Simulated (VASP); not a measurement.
# VRu (Pm-3m) in VASP: notebook, part 2 of 2

VASP 6.6.1.

### 5 Single point, PBEsol, collinear spin, ferromagnetic start

This run uses another cell than the first one, of 12.96 Å³/atom.

File INCAR:

```
PREC     = Accurate       # precision mode
ENCUT    = 520            # plane-wave cutoff, eV
EDIFF    = 1E-7           # SCF threshold, eV
ISMEAR   = 0              # smearing method
SIGMA    = 0.1            # smearing width, eV
LREAL    = F              # projectors in reciprocal space
LASPH    = T              # aspherical terms in the spheres
NELM     = 150            # most SCF steps
ALGO     = Fast           # electronic algorithm
ISIF     = 2              # what is computed and relaxed
LWAVE    = F              # write WAVECAR
LCHARG   = F              # write CHGCAR
ISPIN    = 2              # spin polarisation
MAGMOM   = 2 0            # initial moments
LORBIT   = 11             # projections on sites
LMAXMIX  = 4              # l up to which the mixer works
GGA      = PS             # functional
NBANDS   = 24             # bands
```

File KPOINTS:

```
regular mesh
0
Gamma
  14 14 14
```

File POSCAR:

```
VRu
1.0
    2.9594544892      0.0000000000      0.0000000000
    0.0000000000      2.9594544892      0.0000000000
    0.0000000000      0.0000000000      2.9594544892
V Ru
1 1
Direct
    0.5000000000      0.5000000000      0.5000000000
    0.0000000000      0.0000000000      0.0000000000
```

Potentials or basis: VASP PAW PBE potentials, release 64 (V_sv, Ru_pv).

Started as:

```sh
cat potpaw_PBE.64/V_sv/POTCAR potpaw_PBE.64/Ru_pv/POTCAR > POTCAR
mpirun -np 1 vasp_std > vasp.out
```

OUTCAR:

```text
PREC = Accurate
   ENCUT = 520
   EDIFF = 1E-7
   ISMEAR = 0
   LREAL = F
   LASPH = T
   NELM = 150
   ISIF = 2
   ISPIN = 2
   LORBIT = 11
   GGA = PS

 ion  position               nearest neighbor table
   1  0.500  0.500  0.500-   2 2.56   2 2.56   2 2.56   2 2.56   2 2.56   2 2.56   2 2.56   2 2.56

   2  0.000  0.000  0.000-   1 2.56   1 2.56   1 2.56   1 2.56   1 2.56   1 2.56   1 2.56   1 2.56

  LATTYP: Found a simple cubic cell.
 ALAT       =     2.9594544892

  Lattice vectors:

 A1 = (   2.9594544892,   0.0000000000,   0.0000000000)
 A2 = (   0.0000000000,   2.9594544892,   0.0000000000)
 A3 = (   0.0000000000,   0.0000000000,   2.9594544892)

Analysis of symmetry for initial positions (statically):
=====================================================================
 Subroutine PRICEL returns:
 Original cell was already a primitive cell.

 Routine SETGRP: Setting up the symmetry group for a
 simple cubic supercell.

 Subroutine GETGRP returns: Found 48 space group operations
 (whereof 48 operations were pure point group operations)
 out of a pool of 48 trial point group operations.

The static configuration has the point symmetry O_h .

Analysis of symmetry for dynamics (positions and initial velocities):
=====================================================================
 Subroutine PRICEL returns:
 Original cell was already a primitive cell.

 Routine SETGRP: Setting up the symmetry group for a
 simple cubic supercell.

 Subroutine GETGRP returns: Found 48 space group operations
 (whereof 48 operations were pure point group operations)
 out of a pool of 48 trial point group operations.

The dynamic configuration has the point symmetry O_h .

Analysis of structural, dynamic, and magnetic symmetry:
=====================================================================
 Subroutine PRICEL returns:
[... 150 lines left out ...]

 Free energy of the ion-electron system (eV)
  ---------------------------------------------------
  ext. energy  EPLUGINS =         0.00000000
  ---------------------------------------------------
  free energy    TOTEN  =       -20.23857315 eV

  energy without entropy =      -20.22340267  energy(sigma->0) =      -20.23098791

 E-fermi :  12.5171     XC(G=0): -13.9368

 val. band max:       12.5163839964   @ k =   0.4286   0.2143   0.1429
 cond. band min:      12.5288316670   @ k =   0.5000   0.2143   0.0714
 fundamental gap:      0.0124476706
 Fermi energy:        12.5171299839

 spin component 1

 k-point     1 :       0.0000    0.0000    0.0000
  band No.  band energies     occupation
      1     -52.1835      1.00000
      2     -30.7209      1.00000
      3     -30.7209      1.00000
      4     -30.7209      1.00000
      5     -26.0147      1.00000
      6     -26.0147      1.00000
[... 637 lines left out ...]
     23      28.1177      0.00000
     24      28.9464      0.00000

 [... further k-points ...]

 spin component 2

 k-point     1 :       0.0000    0.0000    0.0000
  band No.  band energies     occupation
      1     -51.9604      1.00000
      2     -30.7263      1.00000
      3     -30.7263      1.00000
      4     -30.7263      1.00000
      5     -25.7953      1.00000
      6     -25.7953      1.00000
[... 637 lines left out ...]
     23      28.1916      0.00000
     24      28.9892      0.00000

 [... further k-points ...]

------------------------ aborting loop because EDIFF is reached ----------------------------------------

  FORCE on cell =-STRESS in cart. coord.  units (eV):
  Direction    XX          YY          ZZ          XY          YZ          ZX
  --------------------------------------------------------------------------------------
  -------------------------------------------------------------------------------------
  Total        0.5549475      0.5549475      0.5549475      0.0000000      0.0000000     -0.0000000
  in kB       34.3026364     34.3026364     34.3026364      0.0000000      0.0000000     -0.0000000
  external PRESSURE =      34.3026364 kB  Pullay stress =       0.0000000 kB

 VOLUME and BASIS-vectors are now :
 -----------------------------------------------------------------------------
  energy-cutoff  :      520.00
  volume of cell :       25.92
      direct lattice vectors                 reciprocal lattice vectors
     2.959454489  0.000000000  0.000000000     0.337900111  0.000000000  0.000000000
     0.000000000  2.959454489  0.000000000     0.000000000  0.337900111  0.000000000
     0.000000000  0.000000000  2.959454489     0.000000000  0.000000000  0.337900111

 POSITION                                       TOTAL-FORCE (eV/Angst)
 -----------------------------------------------------------------------------------
      1.47973      1.47973      1.47973         0.000000      0.000000      0.000000
      0.00000      0.00000      0.00000         0.000000      0.000000      0.000000
 -----------------------------------------------------------------------------------
    total drift:                                0.000000      0.000000     -0.000000

  FREE ENERGIE OF THE ION-ELECTRON SYSTEM (eV)
  ---------------------------------------------------
  free  energy   TOTEN  =       -20.2385731492 eV

  energy  without entropy=      -20.2234026695  energy(sigma->0) =      -20.23098791

 total charge

# of ion       s       p       d       tot
------------------------------------------
    1        2.344   6.281   3.046  11.671
    2        0.425   6.321   6.035  12.780
--------------------------------------------------
tot          2.768  12.602   9.081  24.452

 magnetization (x)

# of ion       s       p       d       tot
------------------------------------------
    1        0.003   0.002   0.222   0.227
    2       -0.000   0.004  -0.013  -0.010
--------------------------------------------------
tot          0.003   0.006   0.209   0.217
```

Run time: 57 s. Hardware: 1 thread of Intel Xeon 6975P-C (Granite Rapids), shared host; peak memory 0.24 GiB.

What came out:

```
Free energy                                           : -20.2386 eV
Pressure                                              : 3.4 GPa
Net moment                                            : 0.24 μB per cell
Site moments                                          : V +0.23; Ru -0.01 μB
Valence electrons inside the program's atomic spheres : V 11.67; Ru 12.78
```

Levels at points of the mesh, in eV from the Fermi level:
Spin up:
```csv
k point,band 11,band 12,band 13,band 14,band 15,band 16
"(0.00, 0.00, 0.00)",-2.24,-2.24,-2.24,0.61,0.61,2.28
"(0.50, 0.00, 0.00)",-2.38,-2.38,-2.07,-0.94,-0.53,-0.53
"(0.50, 0.50, 0.00)",-4.01,0.21,0.29,0.83,0.83,0.84
"(0.50, 0.50, 0.50)",-2.35,-2.35,-2.35,0.31,0.31,1.58
```
Spin down:
```
           k point  band 9  band 10  band 11  band 12  band 13  band 14  band 15  band 16  band 17  band 18
(0.00, 0.00, 0.00)   -6.00    -6.00    -2.18    -2.18    -2.18     0.72     0.72     2.44     2.44     2.44
(0.50, 0.00, 0.00)   -4.26    -3.90    -2.38    -2.38    -1.92    -0.95    -0.32    -0.32     0.80     1.81
(0.50, 0.50, 0.00)   -5.68    -3.95    -3.95     0.22     0.39     0.88     0.88     0.98     1.69     2.95
(0.50, 0.50, 0.50)   -4.41    -4.41    -2.19    -2.19    -2.19     0.31     0.31     1.76     1.76     9.84
```

Caveat: the cell stands under pressure; the PAW data sets were made with another functional, which shifts forces and pressure a little.

### 6 Summary

| cell | gap on the mesh (eV) | pressure (GPa) | moment (μB) |
| --- | --- | --- | --- |
| a = 2.785 Å, 2 atoms | none | 82.0 | 0.00 |
| a = 2.853 Å, 2 atoms | none | 44.1 | 0.00 |
| a = 2.918 Å, 2 atoms | none | 16.9 | 0.00 |
| a = 2.959 Å, 2 atoms | none | 3.4 | 0.24 |

Alike in all rows: task single point; level PBEsol; potentials or basis VASP PAW PBE potentials, release 64 (V_sv, Ru_pv); spin collinear, ferromagnetic start; k mesh 14 × 14 × 14; cutoff (eV) 520; smearing gaussian 0.1 eV.

Caveats: the cell stands under pressure; the PAW data sets were made with another functional, which shifts forces and pressure a little; an empty level that is flat over the whole mesh marks a ghost state of the potentials, not a band (at least some runs).

Absolute energies hang on the potentials; compare differences alone.
